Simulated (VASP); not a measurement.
# Ca4Mg3C8O24 (a cell with a defect) in VASP: single point with PBE+D3(BJ)

Aim: the single point of Ca4Mg3C8O24 (a cell with a defect) with PBE+D3(BJ).

All numbers are computed with VASP 6.6.1; they aren't measurements. Logs are shortened: lines on timing, memory, paths and dates and some standing lists are left out, and cuts for length are marked.

### 1 The cell of the first run

The cell holds a defect, 39 atoms: a = 7.858 Å, b = 7.858 Å, c = 7.858 Å, α = 77.24°, β = 77.24°, γ = 77.24°.

### 2 Single point, PBE+D3(BJ)

File INCAR:

```
ALGO = Normal
EDIFF = 1E-6
ENCUT = 520
GGA = PE
GGA_COMPAT = False
ISIF = 2
ISMEAR = -1
IVDW = 12
LASPH = True
LCHARG = False
LREAL = Auto
LWAVE = False
NBANDS = 136
NELECT = 224.0
NELM = 120
PREC = Accurate
SIGMA = 0.05
```

File KPOINTS:

```
k-points
0
Gamma
  1 1 1
```

File POSCAR:

```
Ca4Mg3C8O24
1.0
   -4.9041600000     -2.8314180000      5.4474800000
    4.9041600000     -2.8314180000      5.4474800000
    0.0000000000      5.6628360000      5.4474800000
Ca Mg C O
4 3 8 24
Direct
    0.0165268322      0.0002549324      0.0113046167
    0.4911237991      0.4672257208     -0.0084607640
    0.4574645838      0.0059703422      0.5392488837
    0.0003837923      0.5022230471      0.4858502086
    0.5413599492      0.4778220549      0.4880470266
    0.0075462758      0.4949080258      0.0077449098
    0.5148562805     -0.0030917473      0.0002153181
    0.2374247056      0.2401366889      0.2460208857
    0.7396535668      0.7732372998      0.7428126881
    0.7404843276      0.7376092175      0.2465020476
    0.2527034660      0.2605539440      0.7643425078
    0.7396285742      0.2518997888      0.7441732825
    0.2990758822      0.7529966351      0.2442516546
    0.2523912736      0.7417309362      0.7412673648
    0.7358900502      0.2691638422      0.2425688616
    0.6091349473      0.3847336227      0.7236228205
    0.7418773186      0.6291159079      0.3887195214
    0.4058814013      0.7063406033      0.6350996928
    0.4457163430      0.6361872901      0.2580370367
    0.2467740134      0.3651021267      0.6183257147
    0.6001716412      0.2621728810      0.3717673975
    0.1695256560      0.9063898692      0.7392173435
    0.2448013773      0.1091002582      0.3655135803
    0.8834961596      0.2465879022      0.6452138741
    0.8692859613      0.1388244755      0.2351616817
    0.7329546089      0.8910041015      0.5961687614
    0.1605407358      0.7034675571      0.3526092991
    0.1053635880      0.3838822334      0.2317848204
    0.2180016479      0.6022672510      0.8656482591
    0.8767809021      0.7166107608      0.1203915910
    0.8506484941      0.6232293234      0.7577412064
    0.7341068743      0.3994318229      0.1130744156
    0.1108607150      0.2735593219      0.8858553933
    0.6248614255      0.8924505743      0.2436490317
    0.7205231440      0.1341026357      0.9020396876
    0.3632199633      0.2483379040      0.1041308548
    0.3754997654      0.1420449026      0.8005326816
    0.2951579123      0.9061290062      0.1292365529
    0.6064543020      0.7854859812      0.8735843264
```

Potentials or basis: VASP PAW PBE potentials, release 64 (Ca_sv, Mg, C, O).

The run is started by

```bash
cat potpaw_PBE.64/Ca_sv/POTCAR potpaw_PBE.64/Mg/POTCAR potpaw_PBE.64/C/POTCAR potpaw_PBE.64/O/POTCAR > POTCAR
mpirun -np 1 vasp_gam > vasp.out
```

OUTCAR:

```text
EDIFF = 1E-6
   ENCUT = 520
   GGA = PE
   ISIF = 2
   ISMEAR = -1
   IVDW = 12
   LASPH = True
   LREAL = Auto
   NELECT = 224.0
   NELM = 120
   PREC = Accurate
 IVDW          = 12

 ion  position               nearest neighbor table
   1  0.017  0.000  0.011-  25 2.24  33 2.36  22 2.39  38 2.47
   2  0.491  0.467  0.992-  36 2.11  32 2.23  16 2.28  29 2.49
   3  0.457  0.006  0.539-  26 2.26  23 2.29  18 2.40  37 2.42  21 2.49
   4  0.000  0.502  0.486-  27 2.18  17 2.27  28 2.30  20 2.34  24 2.38  31 2.48
   5  0.541  0.478  0.488-  16 1.98  21 2.02  17 2.09  19 2.14  18 2.29  20 2.58  15 2.78
   6  0.008  0.495  0.008-  28 2.02  29 2.02  30 2.09  33 2.09  32 2.35  31 2.46
   7  0.515  0.997  0.000-  38 1.99  39 2.04  35 2.05  37 2.09  34 2.19  36 2.29
   8  0.237  0.240  0.246-  23 1.23  36 1.32  28 1.36
   9  0.740  0.773  0.743-  39 1.30  31 1.30  26 1.31
  10  0.740  0.738  0.247-  17 1.25  30 1.30  34 1.35
  11  0.253  0.261  0.764-  37 1.22  20 1.26  33 1.30
  12  0.740  0.252  0.744-  24 1.22  16 1.30  35 1.37
  13  0.299  0.753  0.244-  27 1.30  19 1.31  38 1.33
  14  0.252  0.742  0.741-  22 1.31  18 1.32  29 1.33
  15  0.736  0.269  0.243-  32 1.27  25 1.29  21 1.30   5 2.78
  16  0.609  0.385  0.724-  12 1.30   5 1.98   2 2.28
  17  0.742  0.629  0.389-  10 1.25   5 2.09   4 2.27
  18  0.406  0.706  0.635-  14 1.32   5 2.29   3 2.40
  19  0.446  0.636  0.258-  13 1.31   5 2.14
  20  0.247  0.365  0.618-  11 1.26   4 2.34   5 2.58
  21  0.600  0.262  0.372-  15 1.30   5 2.02   3 2.49
  22  0.170  0.906  0.739-  14 1.31   1 2.39
  23  0.245  0.109  0.366-   8 1.23   3 2.29
  24  0.883  0.247  0.645-  12 1.22   4 2.38
  25  0.869  0.139  0.235-  15 1.29   1 2.24
  26  0.733  0.891  0.596-   9 1.31   3 2.26
  27  0.161  0.703  0.353-  13 1.30   4 2.18
  28  0.105  0.384  0.232-   8 1.36   6 2.02   4 2.30
  29  0.218  0.602  0.866-  14 1.33   6 2.02   2 2.49
  30  0.877  0.717  0.120-  10 1.30   6 2.09
  31  0.851  0.623  0.758-   9 1.30   6 2.46   4 2.48
  32  0.734  0.399  0.113-  15 1.27   2 2.23   6 2.35
  33  0.111  0.274  0.886-  11 1.30   6 2.09   1 2.36
  34  0.625  0.892  0.244-  10 1.35   7 2.19
  35  0.721  0.134  0.902-  12 1.37   7 2.05
  36  0.363  0.248  0.104-   8 1.32   2 2.11   7 2.29
  37  0.375  0.142  0.801-  11 1.22   7 2.09   3 2.42
  38  0.295  0.906  0.129-  13 1.33   7 1.99   1 2.47
  39  0.606  0.785  0.874-   9 1.30   7 2.04

  LATTYP: Found a trigonal (rhomboedric) cell.
 ALAT       =     7.8576556012
 COS(alpha) =     0.2209357470

  Lattice vectors:

 A1 = (  -4.9041600000,  -2.8314180000,   5.4474800000)
 A2 = (   4.9041600000,  -2.8314180000,   5.4474800000)
 A3 = (   0.0000000000,   5.6628360000,   5.4474800000)

Analysis of symmetry for initial positions (statically):
=====================================================================
 Subroutine PRICEL returns:
 Original cell was already a primitive cell.

 Routine SETGRP: Setting up the symmetry group for a
 trigonal (rhombohedral) supercell.

 Subroutine GETGRP returns: Found  1 space group operations
 (whereof  1 operations were pure point group operations)
 out of a pool of 12 trial point group operations.

The static configuration has the point symmetry C_1 .

Analysis of symmetry for dynamics (positions and initial velocities):
=====================================================================
 Subroutine PRICEL returns:
 Original cell was already a primitive cell.

 Routine SETGRP: Setting up the symmetry group for a
 trigonal (rhombohedral) supercell.

 Subroutine GETGRP returns: Found  1 space group operations
 (whereof  1 operations were pure point group operations)
 out of a pool of 12 trial point group operations.

The dynamic configuration has the point symmetry C_1 .

 Subroutine INISYM returns: Found  1 space group operations
 (whereof  1 operations are pure point group operations),
 and found     1 'primitive' translations

----------------------------------------------------------------------------------------

                                     Primitive cell

  volume of cell :     453.8533

  direct lattice vectors                    reciprocal lattice vectors
    -4.904160000 -2.831418000  5.447480000    -0.101954259 -0.058863321  0.061190373
     4.904160000 -2.831418000  5.447480000     0.101954259 -0.058863321  0.061190373
     0.000000000  5.662836000  5.447480000     0.000000000  0.117726642  0.061190373

  length of vectors
     7.857655601  7.857655601  7.857655497     0.132679400  0.132679400  0.132679403

  position of ions in fractional coordinates (direct lattice)
     0.016526832  0.000254932  0.011304617
     0.491123799  0.467225721  0.991539236
     0.457464584  0.005970342  0.539248884
     0.000383792  0.502223047  0.485850209
     0.541359949  0.477822055  0.488047027
     0.007546276  0.494908026  0.007744910
[... 31 lines left out ...]
     0.295157912  0.906129006  0.129236553
     0.606454302  0.785485981  0.873584326

  ion indices of the primitive-cell ions
   primitive index   ion index
                 1           1
                 2           2
                 3           3
                 4           4
                 5           5
                 6           6
[... 31 lines left out ...]
                38          38
                39          39

----------------------------------------------------------------------------------------

 KPOINTS: k-points

Automatic generation of k-mesh.
 Grid dimensions read from file:
 generate k-points for:    1    1    1

 Generating k-lattice:

  Cartesian coordinates                     Fractional coordinates (reciprocal lattice)
    -0.101954259 -0.058863321  0.061190373     1.000000000 -0.000000000  0.000000000
     0.101954259 -0.058863321  0.061190373    -0.000000000  1.000000000  0.000000000
     0.000000000  0.117726642  0.061190373     0.000000000  0.000000000  1.000000000

  Length of vectors
     0.132679400  0.132679400  0.132679403

  Shift w.r.t. Gamma in fractional coordinates (k-lattice)
     0.000000000  0.000000000  0.000000000

 Subroutine IBZKPT returns following result:
 ===========================================

 Found      1 irreducible k-points:

 Following reciprocal coordinates:
            Coordinates               Weight
  0.000000  0.000000  0.000000      1.000000
   k-points           NKPTS =      1   k-points in BZ     NKDIM =      1   number of bands    NBANDS=    136
   number of dos      NEDOS =    301   number of ions     NIONS =     39
   total plane-waves  NPLWV = 216000
   dimension x,y,z NGX =    60 NGY =   60 NGZ =   60
   dimension x,y,z NGXF=   120 NGYF=  120 NGZF=  120
   ions per type =               4   3   8  24
   NGX,Y,Z   is equivalent  to a cutoff of  12.69, 12.69, 12.69 a.u.
   NGXF,Y,Z  is equivalent  to a cutoff of  25.39, 25.39, 25.39 a.u.
 SYSTEM =  unknown system
   PREC   = accura    normal or accurate (medium, high low for compatibility)
   ISTART =      0    job   : 0-new  1-cont  2-samecut
   ICHARG =      2    charge: 1-file 2-atom 10-const
   ISPIN  =      1    spin polarized calculation?
   LNONCOLLINEAR =      F non collinear calculations
   LSORBIT =      F    spin-orbit coupling
   LASPH  =      T    aspherical Exc in radial PAW
   ENCUT  =  520.0 eV  38.22 Ry    6.18 a.u.  14.61 14.61 14.61*2*pi/ulx,y,z
   NELM   =    120;   NELMIN=  2; NELMDL= -5     # of ELM steps
   EDIFF  = 0.1E-05   stopping-criterion for ELM
   LREAL  =      T    real-space projection
   EDIFFG = 0.1E-04   stopping-criterion for IOM
   NSW    =      0    number of steps for IOM
   IBRION =     -1    ionic relax: 0-MD 1-quasi-New 2-CG
   NFREE  =      0    steps in history (QN), initial steepest desc. (CG)
   ISIF   =      2    stress and relaxation
   ISYM   =      2    0-nonsym 1-usesym 2-fastsym
   POTIM  = 0.5000    time-step for ionic-motion
   TEBEG  =    0.0;   TEEND  =   0.0 temperature during run
   PSTRESS=    0.0 pullay stress
   NELECT =     224.0000    total number of electrons
   NUPDOWN=      -1.0000    fix difference up-down
   EMIN   =  10.00;   EMAX   =-10.00  energy-range for DOS
   EFERMI =   0.00;   METHOD = LEGACY
   ISMEAR =    -1;   SIGMA  =   0.05  broadening in eV -4-tet -1-fermi 0-gaus
   EFERMI_NEDOS =   21; number of points for ismear=-14 and -15
   IALGO  =     38    algorithm
   IMIX   =      4    mixing-type and parameters
     AMIX     =   0.40;   BMIX     =  1.00
     AMIX_MAG =   1.60;   BMIX_MAG =  1.00
  volume/ion in A,a.u.               =      11.64        78.53
  Fermi-wavevector in a.u.,A,eV,Ry     =   1.293756  2.444844 22.773489  1.673804
  Thomas-Fermi vector in A             =   2.425382
   LORBIT       =      0    0 simple, 1 ext, 2 COOP (PROOUT), +10 PAW based schemes
   GGA     = PE    functional components
   LHFCALC =     F    Hartree Fock is set to
   AEXX    =    0.0000 exact exchange contribution
   IVDW    =    12    specifies the selected vdW correction
   LEPSILON=     F    determine dielectric tensor
   LRPA    =     F    only Hartree local field effects (RPA)
 non-spin polarized calculation
  energy-cutoff  :      520.00
  volume of cell :      453.85
 maximum number of plane-waves:      6128
 NGX is ok and might be reduce to    60
   NGX = 29   NGY = 29   NGZ = 29

 number of electron     223.9999997 magnetization

 Free energy of the ion-electron system (eV)
  ---------------------------------------------------
  ext. energy  EPLUGINS =         0.00000000
  ---------------------------------------------------
  free energy    TOTEN  =      -277.07035234 eV

  energy without entropy =     -277.07035234  energy(sigma->0) =     -277.07035234

 E-fermi :   2.7655     XC(G=0):  -9.6318

 val. band max:        1.4820402017   @ k =   0.0000   0.0000   0.0000
 cond. band min:       5.7890574811   @ k =   0.0000   0.0000   0.0000
 fundamental gap:      4.3070172794
 Fermi energy:         2.7654881712

 k-point     1 :       0.0000    0.0000    0.0000
  band No.  band energies     occupation
      1     -37.6050      2.00000
      2     -37.4066      2.00000
      3     -37.2102      2.00000
      4     -36.8980      2.00000
      5     -21.5868      2.00000
      6     -20.9954      2.00000
[... 116 lines left out ...]
    123       7.5529      0.00000
    124       7.6916      0.00000
 [bands above 124 left out]

------------------------ aborting loop because EDIFF is reached ----------------------------------------

 Edisp (eV)   -4.96764

 E8    (eV) :    -1.7577

  FORCE on cell =-STRESS in cart. coord.  units (eV):
  Direction    XX          YY          ZZ          XY          YZ          ZX
  --------------------------------------------------------------------------------------
  -------------------------------------------------------------------------------------
  Total      11.54451    19.53775    14.03825     6.91288     0.07632    -3.83803
  in kB      40.75401    68.97149    49.55734    24.40362     0.26942   -13.54889
  external pressure =       53.09 kB  Pullay stress =        0.00 kB

 VOLUME and BASIS-vectors are now :
 -----------------------------------------------------------------------------
  energy-cutoff  :      520.00
  volume of cell :      453.85
      direct lattice vectors                 reciprocal lattice vectors
    -4.904160000 -2.831418000  5.447480000    -0.101954259 -0.058863321  0.061190373
     4.904160000 -2.831418000  5.447480000     0.101954259 -0.058863321  0.061190373
     0.000000000  5.662836000  5.447480000     0.000000000  0.117726642  0.061190373

 POSITION                                       TOTAL-FORCE (eV/Angst)
 -----------------------------------------------------------------------------------
     -0.07980      0.01650      0.15300         0.333835      0.237751     -0.242906
     -0.11720      2.90144     10.62198         0.949348     -1.195500      1.119998
     -2.21420      1.74150      5.46210        -0.495841     -0.431411     -0.259152
      2.46110      1.32820      5.38460         0.004606      0.740331      0.533316
     -0.31160     -0.12200      8.21060         1.666273     -0.165456     -0.074723
      2.39010     -1.37880      2.77930         0.636095      0.013962     -0.962956
[... 31 lines left out ...]
      2.99630     -2.66950      7.24800        -1.131384      1.751226     -1.500050
      0.87800      1.00580     12.34140         1.097397      1.016671      0.647683
 -----------------------------------------------------------------------------------
    total drift:                                0.002355      0.045029     -0.013060

  FREE ENERGIE OF THE ION-ELECTRON SYSTEM (eV)
  ---------------------------------------------------
  free  energy   TOTEN  =      -282.0379930015 eV

  energy  without entropy=     -282.0379930015  energy(sigma->0) =     -282.03799300
```

Run time: 2.2 min. Hardware: 1 thread of Intel Xeon (Emerald Rapids), shared host; peak memory 0.48 GiB.

What came out:

| Quantity | Value |
| --- | --- |
| Free energy | -282.0380 eV |
| Largest force | 5.087 eV/Å |
| Dispersion energy per atom | -0.127 eV |

Forces in eV/Å, atoms in the order of the input:
```
Ca   0.334  0.238 -0.243
Ca   0.949 -1.196  1.120
Ca  -0.496 -0.431 -0.259
Ca   0.005  0.740  0.533
Mg   1.666 -0.165 -0.075
Mg   0.636  0.014 -0.963
Mg   0.046  0.127  0.695
C    1.174 -2.383 -0.803
C    0.481 -0.855 -2.013
C    3.153 -2.308  2.143
C    3.767  1.540 -0.606
C   -0.512  3.289  1.290
C   -0.417  1.514 -0.114
C   -1.116 -0.149  1.416
C   -3.271  0.189 -0.904
O    0.445 -0.049 -0.778
O   -1.104  3.206 -0.975
O    1.204 -0.327 -0.662
O    0.387 -0.836 -0.540
O   -0.347 -2.638  0.086
O    0.536  0.716  0.543
O   -1.823  0.836 -0.959
O    0.599  1.375  0.681
O   -1.336 -1.943 -0.138
O    0.973  0.468  0.172
O   -1.448  1.285  0.971
O    1.237 -1.920  0.504
O   -1.248  0.971  0.256
O    1.453 -0.046  0.428
O    0.175 -1.186 -0.430
O   -0.700 -0.954  0.766
O    0.622 -1.461  0.967
O    1.354  1.451  0.080
O   -1.913 -0.430 -1.001
O    0.494 -1.485 -0.535
O   -0.891  0.654 -0.168
O   -5.035 -0.618  0.368
O   -1.131  1.751 -1.500
O    1.097  1.017  0.648
```

Levels at points of the mesh, in eV from the Fermi level:
```csv
k point,band 108,band 109,band 110,band 111,band 112,band 113,band 114,band 115,band 116,band 117
"(0.00, 0.00, 0.00)",-1.95,-1.92,-1.74,-1.49,-1.28,3.02,3.39,3.44,3.54,3.58
```

Caveat: the k points lie up to 0.83 Å⁻¹ apart, too coarse for converged energies, forces and pressures; the cell carries a net charge on a neutralising background, which shifts energy and pressure; the cell is charged against a uniform background, so pressure and absolute levels hang on convention; the atoms stand as in a frame of molecular dynamics.
